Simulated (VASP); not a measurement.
# SrSO4 (F-43m) in VASP: further runs

SrSO4 is run at these levels: PBEsol; tasks: single point.

All numbers are computed with VASP 6.6.1; they aren't measurements. Logs are shortened: lines on timing, memory, paths and dates and some standing lists are left out, and cuts for length are marked.

**1. The cell of the first run**

Symmetry: F-43m, No. 216, cubic system. Conventional cell: a = 6.943 Å, b = 6.943 Å, c = 6.943 Å, α = 90.00°, β = 90.00°, γ = 90.00°. Sr (site symmetry -43m) has 12 O at 2.88 Å and 6 S at 3.47 Å within 3.8 Å. Within 2.0 Å of S (site symmetry -43m) lie 4 O at 1.48 Å. O (site symmetry 3m) has 1 S at 1.48 Å within 2.0 Å.

**2. Single point, PBEsol**

Input file INCAR:

```
SYSTEM = SrSO4
ALGO = Normal
EDIFF = 1E-6
ENCUT = 910
GGA = PS
GGA_COMPAT = .False.
ISIF = 2
ISMEAR = 0
LASPH = .True.
LCHARG = .False.
LREAL = .False.
LWAVE = .False.
NBANDS = 29
NELM = 120
PREC = Accurate
SIGMA = 0.01
```

Input file KPOINTS:

```
k-points
0
Gamma
  6 6 6
  0 0 0
```

Input file POSCAR:

```
SrSO4
1.0
    0.0000000000      3.4714395046      3.4714395046
    3.4714395046      0.0000000000      3.4714395046
    3.4714395046      3.4714395046      0.0000000000
Sr S O
1 1 4
Direct
    0.5000000000      0.5000000000      0.5000000000
    0.0000000000      0.0000000000      0.0000000000
    0.8772644886      0.8772644886      0.8772644886
    0.3682065341      0.8772644886      0.8772644886
    0.8772644886      0.3682065341      0.8772644886
    0.8772644886      0.8772644886      0.3682065341
```

Potentials or basis: VASP PAW PBE potentials, release 64 (Sr_sv, S, O_h).

Command:

```bash
> cat potpaw_PBE.64/Sr_sv/POTCAR potpaw_PBE.64/S/POTCAR potpaw_PBE.64/O_h/POTCAR > POTCAR
> mpirun -np 1 vasp_std > vasp.out
```

OUTCAR:

```text
SYSTEM = SrSO4
   EDIFF = 1E-6
   ENCUT = 910
   GGA = PS
   ISIF = 2
   ISMEAR = 0
   LASPH = .True.
   LREAL = .False.
   NELM = 120
   PREC = Accurate

 ion  position               nearest neighbor table
   1  0.500  0.500  0.500-   4 2.88   5 2.88   6 2.88   3 2.88   3 2.88   3 2.88   4 2.88   4 2.88
                             6 2.88   5 2.88   5 2.88   6 2.88   2 3.47   2 3.47   2 3.47   2 3.47
   2  0.000  0.000  0.000-   4 1.48   5 1.48   6 1.48   3 1.48   1 3.47   1 3.47   1 3.47   1 3.47
                             1 3.47   1 3.47
   3  0.877  0.877  0.877-   2 1.48   1 2.88   1 2.88   1 2.88
   4  0.368  0.877  0.877-   2 1.48   1 2.88   1 2.88   1 2.88
   5  0.877  0.368  0.877-   2 1.48   1 2.88   1 2.88   1 2.88
   6  0.877  0.877  0.368-   2 1.48   1 2.88   1 2.88   1 2.88

  LATTYP: Found a face centered cubic cell.
 ALAT       =     6.9428790092

  Lattice vectors:

 A1 = (   0.0000000000,   3.4714395046,   3.4714395046)
 A2 = (   3.4714395046,   0.0000000000,   3.4714395046)
 A3 = (   3.4714395046,   3.4714395046,   0.0000000000)

Analysis of symmetry for initial positions (statically):
=====================================================================
 Subroutine PRICEL returns:
 Original cell was already a primitive cell.

 Routine SETGRP: Setting up the symmetry group for a
 face centered cubic supercell.

 Subroutine GETGRP returns: Found 24 space group operations
 (whereof 24 operations were pure point group operations)
 out of a pool of 48 trial point group operations.

The static configuration has the point symmetry T_d .

Analysis of symmetry for dynamics (positions and initial velocities):
=====================================================================
 Subroutine PRICEL returns:
 Original cell was already a primitive cell.

 Routine SETGRP: Setting up the symmetry group for a
 face centered cubic supercell.

 Subroutine GETGRP returns: Found 24 space group operations
 (whereof 24 operations were pure point group operations)
 out of a pool of 48 trial point group operations.

The dynamic configuration has the point symmetry T_d .

 Subroutine INISYM returns: Found 24 space group operations
 (whereof 24 operations are pure point group operations),
 and found     1 'primitive' translations

----------------------------------------------------------------------------------------

                                     Primitive cell

  volume of cell :      83.6679

  direct lattice vectors                    reciprocal lattice vectors
     0.000000000  3.471439505  3.471439505    -0.144032468  0.144032468  0.144032468
     3.471439505  0.000000000  3.471439505     0.144032468 -0.144032468  0.144032468
     3.471439505  3.471439505  0.000000000     0.144032468  0.144032468 -0.144032468

  length of vectors
     4.909356828  4.909356828  4.909356828     0.249471553  0.249471553  0.249471553

  position of ions in fractional coordinates (direct lattice)
     0.500000000  0.500000000  0.500000000
     0.000000000  0.000000000  0.000000000
     0.877264489  0.877264489  0.877264489
     0.368206534  0.877264489  0.877264489
     0.877264489  0.368206534  0.877264489
     0.877264489  0.877264489  0.368206534

  ion indices of the primitive-cell ions
   primitive index   ion index
                 1           1
                 2           2
                 3           3
                 4           4
                 5           5
                 6           6

----------------------------------------------------------------------------------------

 KPOINTS: k-points

Automatic generation of k-mesh.
 Grid dimensions read from file:
 generate k-points for:    6    6    6

 Generating k-lattice:

  Cartesian coordinates                     Fractional coordinates (reciprocal lattice)
    -0.024005411  0.024005411  0.024005411     0.166666667  0.000000000  0.000000000
     0.024005411 -0.024005411  0.024005411     0.000000000  0.166666667  0.000000000
     0.024005411  0.024005411 -0.024005411     0.000000000  0.000000000  0.166666667

  Length of vectors
     0.041578592  0.041578592  0.041578592

  Shift w.r.t. Gamma in fractional coordinates (k-lattice)
     0.000000000  0.000000000  0.000000000

 Subroutine IBZKPT returns following result:
 ===========================================

 Found     16 irreducible k-points:

 Following reciprocal coordinates:
            Coordinates               Weight
  0.000000  0.000000  0.000000      1.000000
  0.166667  0.000000  0.000000      8.000000
  0.333333  0.000000  0.000000      8.000000
  0.500000  0.000000  0.000000      4.000000
  0.166667  0.166667  0.000000      6.000000
  0.333333  0.166667  0.000000     24.000000
[... 8 lines left out ...]
 -0.333333  0.333333  0.166667     24.000000
 -0.333333  0.500000  0.166667     12.000000
   k-points           NKPTS =     16   k-points in BZ     NKDIM =     16   number of bands    NBANDS=     29
   number of dos      NEDOS =    301   number of ions     NIONS =      6
   total plane-waves  NPLWV = 110592
   dimension x,y,z NGX =    48 NGY =   48 NGZ =   48
   dimension x,y,z NGXF=    96 NGYF=   96 NGZF=   96
   ions per type =               1   1   4
   NGX,Y,Z   is equivalent  to a cutoff of  16.25, 16.25, 16.25 a.u.
   NGXF,Y,Z  is equivalent  to a cutoff of  32.51, 32.51, 32.51 a.u.
 SYSTEM =  SrSO4
   PREC   = accura    normal or accurate (medium, high low for compatibility)
   ISTART =      0    job   : 0-new  1-cont  2-samecut
   ICHARG =      2    charge: 1-file 2-atom 10-const
   ISPIN  =      1    spin polarized calculation?
   LNONCOLLINEAR =      F non collinear calculations
   LSORBIT =      F    spin-orbit coupling
   LASPH  =      T    aspherical Exc in radial PAW
   ENCUT  =  910.0 eV  66.88 Ry    8.18 a.u.  12.08 12.08 12.08*2*pi/ulx,y,z
   NELM   =    120;   NELMIN=  2; NELMDL= -5     # of ELM steps
   EDIFF  = 0.1E-05   stopping-criterion for ELM
   LREAL  =      F    real-space projection
   EDIFFG = 0.1E-04   stopping-criterion for IOM
   NSW    =      0    number of steps for IOM
   IBRION =     -1    ionic relax: 0-MD 1-quasi-New 2-CG
   NFREE  =      0    steps in history (QN), initial steepest desc. (CG)
   ISIF   =      2    stress and relaxation
   ISYM   =      2    0-nonsym 1-usesym 2-fastsym
   POTIM  = 0.5000    time-step for ionic-motion
   TEBEG  =    0.0;   TEEND  =   0.0 temperature during run
   PSTRESS=    0.0 pullay stress
   NELECT =      40.0000    total number of electrons
   NUPDOWN=      -1.0000    fix difference up-down
   EMIN   =  10.00;   EMAX   =-10.00  energy-range for DOS
   EFERMI =   0.00;   METHOD = LEGACY
   ISMEAR =     0;   SIGMA  =   0.01  broadening in eV -4-tet -1-fermi 0-gaus
   EFERMI_NEDOS =   21; number of points for ismear=-14 and -15
   IALGO  =     38    algorithm
   IMIX   =      4    mixing-type and parameters
     AMIX     =   0.40;   BMIX     =  1.00
     AMIX_MAG =   1.60;   BMIX_MAG =  1.00
  volume/ion in A,a.u.               =      13.94        94.10
  Fermi-wavevector in a.u.,A,eV,Ry     =   1.280094  2.419027 22.295063  1.638641
  Thomas-Fermi vector in A             =   2.412542
   LORBIT       =      0    0 simple, 1 ext, 2 COOP (PROOUT), +10 PAW based schemes
   GGA     = PS    functional components
   LHFCALC =     F    Hartree Fock is set to
   AEXX    =    0.0000 exact exchange contribution
   IVDW    =     0    specifies the selected vdW correction
   LEPSILON=     F    determine dielectric tensor
   LRPA    =     F    only Hartree local field effects (RPA)
 non-spin polarized calculation
 Gauss-broadening in eV      SIGMA  =   0.01
  energy-cutoff  :      910.00
  volume of cell :       83.67
 maximum number of plane-waves:      5237
   NGX = 25   NGY = 25   NGZ = 25

 number of electron      40.0000003 magnetization

 Free energy of the ion-electron system (eV)
  ---------------------------------------------------
  ext. energy  EPLUGINS =         0.00000000
  ---------------------------------------------------
  free energy    TOTEN  =       -39.62077342 eV

  energy without entropy =      -39.62077342  energy(sigma->0) =      -39.62077342

 E-fermi :   2.3952     XC(G=0):  -9.6680

 val. band max:        2.2848840257   @ k =   0.5000   0.0000   0.0000
 cond. band min:       6.2847965711   @ k =   0.0000   0.0000   0.0000
 fundamental gap:      3.9999125454
 Fermi energy:         2.3952162796

 k-point     1 :       0.0000    0.0000    0.0000
  band No.  band energies     occupation
      1     -31.2464      2.00000
      2     -21.0649      2.00000
      3     -16.4690      2.00000
      4     -16.4690      2.00000
      5     -16.4690      2.00000
      6     -13.2000      2.00000
[... 21 lines left out ...]
     28      10.9837      0.00000
     29      10.9837      0.00000

 k-point     2 :       0.1667    0.0000    0.0000
  band No.  band energies     occupation
      1     -31.2453      2.00000
      2     -21.0476      2.00000
      3     -16.5474      2.00000
      4     -16.4720      2.00000
      5     -16.4720      2.00000
      6     -13.2077      2.00000
[... 21 lines left out ...]
     28      11.2251      0.00000
     29      11.3354      0.00000

 k-point     3 :       0.3333    0.0000    0.0000
  band No.  band energies     occupation
      1     -31.2431      2.00000
      2     -21.0118      2.00000
      3     -16.7011      2.00000
      4     -16.4781      2.00000
      5     -16.4781      2.00000
      6     -13.2229      2.00000
[... 21 lines left out ...]
     28      11.9169      0.00000
     29      11.9566      0.00000

 k-point     4 :       0.5000    0.0000    0.0000
  band No.  band energies     occupation
      1     -31.2421      2.00000
      2     -20.9933      2.00000
      3     -16.7765      2.00000
      4     -16.4810      2.00000
      5     -16.4810      2.00000
      6     -13.2305      2.00000
[... 341 lines left out ...]
     28      11.9713      0.00000
     29      12.1884      0.00000

 k-point    15 :      -0.3333    0.3333    0.1667
  band No.  band energies     occupation
      1     -31.2411      2.00000
      2     -20.9592      2.00000
      3     -16.8886      2.00000
      4     -16.5260      2.00000
      5     -16.4936      2.00000
      6     -13.2267      2.00000
[... 21 lines left out ...]
     28      12.0788      0.00000
     29      12.1343      0.00000

 k-point    16 :      -0.3333    0.5000    0.1667
  band No.  band energies     occupation
      1     -31.2408      2.00000
      2     -20.9459      2.00000
      3     -16.9285      2.00000
      4     -16.5398      2.00000
      5     -16.5054      2.00000
      6     -13.2096      2.00000
[... 21 lines left out ...]
     28      12.1679      0.00000
     29      12.2286      0.00000

------------------------ aborting loop because EDIFF is reached ----------------------------------------

  FORCE on cell =-STRESS in cart. coord.  units (eV):
  Direction    XX          YY          ZZ          XY          YZ          ZX
  --------------------------------------------------------------------------------------
  -------------------------------------------------------------------------------------
  Total        1.7998624      1.7998624      1.7998624      0.0000000      0.0000000      0.0000000
  in kB       34.4660154     34.4660154     34.4660154      0.0000000      0.0000000      0.0000000
  external PRESSURE =      34.4660154 kB  Pullay stress =       0.0000000 kB

 VOLUME and BASIS-vectors are now :
 -----------------------------------------------------------------------------
  energy-cutoff  :      910.00
  volume of cell :       83.67
      direct lattice vectors                 reciprocal lattice vectors
     0.000000000  3.471439505  3.471439505    -0.144032468  0.144032468  0.144032468
     3.471439505  0.000000000  3.471439505     0.144032468 -0.144032468  0.144032468
     3.471439505  3.471439505  0.000000000     0.144032468  0.144032468 -0.144032468

 POSITION                                       TOTAL-FORCE (eV/Angst)
 -----------------------------------------------------------------------------------
      3.47144      3.47144      3.47144         0.000000      0.000000      0.000000
      0.00000      0.00000      0.00000         0.000000      0.000000      0.000000
      6.09074      6.09074      6.09074         0.192638      0.192638      0.192638
      6.09074      4.32358      4.32358         0.192638     -0.192638     -0.192638
      4.32358      6.09074      4.32358        -0.192638      0.192638     -0.192638
      4.32358      4.32358      6.09074        -0.192638     -0.192638      0.192638
 -----------------------------------------------------------------------------------
    total drift:                                0.000003      0.000003      0.000003

  FREE ENERGIE OF THE ION-ELECTRON SYSTEM (eV)
  ---------------------------------------------------
  free  energy   TOTEN  =       -39.6207734246 eV

  energy  without entropy=      -39.6207734246  energy(sigma->0) =      -39.62077342
```

Wall time 95 s (1 thread of AMD EPYC 7R43 (Zen 3), shared host); peak memory 0.33 GiB.

Results:

| Property | Result |
| --- | --- |
| Free energy | -39.6208 eV |
| Pressure | 3.4 GPa |
| Largest force | 0.334 eV/Å |
| Band gap on the k mesh | 4.00 eV (least direct gap 4.01 eV) |

Forces on the atoms (eV/Å):
```
Sr   0.000  0.000  0.000
S    0.000  0.000  0.000
O    0.193  0.193  0.193
O    0.193 -0.193 -0.193
O   -0.193  0.193 -0.193
O   -0.193 -0.193  0.193
```

Caveat: the cutoff is under 1.25 times the usual one of these potentials, so pressure, stress and relaxed cells hold a basis-set (Pulay) error; the cell stands under pressure; the PAW data sets were made with another functional, which shifts forces and pressure a little.

**3. Single point, PBEsol**

This run uses another cell than the first one, of 15.02 Å³/atom.

Input file INCAR:

```
SYSTEM = SrSO4
  PREC = Accurate
  ENCUT = 910
  EDIFF = 1E-6
  ISMEAR = 0
  SIGMA = 0.01
  LREAL = .False.
  LASPH = .True.
  NELM = 120
  ALGO = Normal
  ISIF = 2
  LWAVE = .False.
  LCHARG = .False.
  GGA = PS
  NBANDS = 29
  GGA_COMPAT = .False.
```

Input file KPOINTS:

```
Automatic mesh
0
Gamma
  6 6 6
  0 0 0
```

Input file POSCAR:

```
SrSO4
1.0
    0.0000000000      3.5585769273      3.5585769273
    3.5585769273      0.0000000000      3.5585769273
    3.5585769273      3.5585769273      0.0000000000
Sr S O
1 1 4
Direct
    0.5000000000      0.5000000000      0.5000000000
    0.0000000000      0.0000000000      0.0000000000
    0.8795879194      0.8795879194      0.8795879194
    0.3612362417      0.8795879194      0.8795879194
    0.8795879194      0.3612362417      0.8795879194
    0.8795879194      0.8795879194      0.3612362417
```

Potentials or basis: VASP PAW PBE potentials, release 64 (Sr_sv, S, O_h).

Command:

```bash
> cat potpaw_PBE.64/Sr_sv/POTCAR potpaw_PBE.64/S/POTCAR potpaw_PBE.64/O_h/POTCAR > POTCAR
> mpirun -np 1 vasp_std > vasp.out
```

It took 94 s on 1 thread of Intel Xeon 6975P-C (Granite Rapids), shared host; peak memory 0.39 GiB.

It converged, with:

* Free energy: -39.7081 eV
* Pressure: -1.4 GPa
* Largest force: 0.307 eV/Å
* Band gap on the k mesh: 3.90 eV (least direct gap 3.91 eV)

Forces in eV/Å, atoms in the order of the input:
```
Sr   0.000  0.000  0.000
S    0.000  0.000  0.000
O    0.177  0.177  0.177
O    0.177 -0.177 -0.177
O   -0.177  0.177 -0.177
O   -0.177 -0.177  0.177
```

Levels at points of the mesh, in eV from the valence-band top:
```
           k point  band 16  band 17  band 18  band 19  band 20  band 21  band 22  band 23  band 24  band 25
(0.00, 0.00, 0.00)    -1.74    -1.74    -0.01    -0.01    -0.01     3.90     6.54     6.54     6.54     7.94
(0.50, 0.00, 0.00)    -2.31    -2.31    -0.79    -0.79     0.00     5.26     7.10     7.10     7.30     7.35
(0.50, 0.50, 0.00)    -2.58    -2.58    -0.94    -0.51    -0.51     5.74     6.11     7.07     7.07     7.80
```

Caveat: the cutoff is under 1.25 times the usual one of these potentials, so pressure, stress and relaxed cells hold a basis-set (Pulay) error; the PAW data sets were made with another functional, which shifts forces and pressure a little.

**4. Single point, PBEsol**

This run uses another cell than the first one, of 12.24 Å³/atom.

Input file INCAR:

```
SYSTEM = SrSO4
ALGO = Normal ; EDIFF = 1E-6
ENCUT = 910 ; GGA = PS
GGA_COMPAT = .False. ; ISIF = 2
ISMEAR = 0 ; LASPH = .True.
LCHARG = .True. ; LELF = .True.
LREAL = .False. ; LVHAR = .True.
LWAVE = .False. ; NBANDS = 29
NELM = 120 ; PREC = Accurate
SIGMA = 0.01
```

Input file KPOINTS:

```
k-points
0
Gamma
  6 6 6
  0 0 0
```

Input file POSCAR:

```
SrSO4
1.0
    0.0000000000      3.3235555157      3.3235555157
    3.3235555157      0.0000000000      3.3235555157
    3.3235555157      3.3235555157      0.0000000000
Sr S O
1 1 4
Direct
    0.5000000000      0.5000000000      0.5000000000
    0.0000000000      0.0000000000      0.0000000000
    0.8735757723      0.8735757723      0.8735757723
    0.3792726830      0.8735757723      0.8735757723
    0.8735757723      0.3792726830      0.8735757723
    0.8735757723      0.8735757723      0.3792726830
```

Command:

```bash
> cat potpaw_PBE.64/Sr_sv/POTCAR potpaw_PBE.64/S/POTCAR potpaw_PBE.64/O_h/POTCAR > POTCAR
> mpirun -np 1 vasp_std > vasp.out
```

It took 77 s on 1 thread of Intel Xeon 6975P-C (Granite Rapids), shared host; peak memory 0.36 GiB.

Results (log left out):

```
Free energy            : -38.8964 eV
Pressure               : 18.1 GPa
Largest force          : 0.401 eV/Å
Band gap on the k mesh : 4.09 eV (least direct gap 4.11 eV)
```

Forces on the atoms (eV/Å):
```
Sr   0.000  0.000  0.000
S    0.000  0.000  0.000
O    0.232  0.232  0.232
O    0.232 -0.232 -0.232
O   -0.232  0.232 -0.232
O   -0.232 -0.232  0.232
```

Levels at points of the mesh, in eV from the valence-band top:
```
           k point  band 16  band 17  band 18  band 19  band 20  band 21  band 22  band 23  band 24  band 25
(0.00, 0.00, 0.00)    -1.58    -1.58    -0.02    -0.02    -0.02     4.09     7.17     7.17     7.17     8.78
(0.50, 0.00, 0.00)    -2.82    -2.82    -0.99    -0.99     0.00     5.11     7.69     7.69     8.23     8.23
(0.50, 0.50, 0.00)    -3.15    -3.15    -1.54    -0.61    -0.61     5.95     6.66     7.60     7.60     8.74
```

Caveat: the cutoff is under 1.25 times the usual one of these potentials, so pressure, stress and relaxed cells hold a basis-set (Pulay) error; the cell stands under pressure; the PAW data sets were made with another functional, which shifts forces and pressure a little.

[end of part 1 of 2]
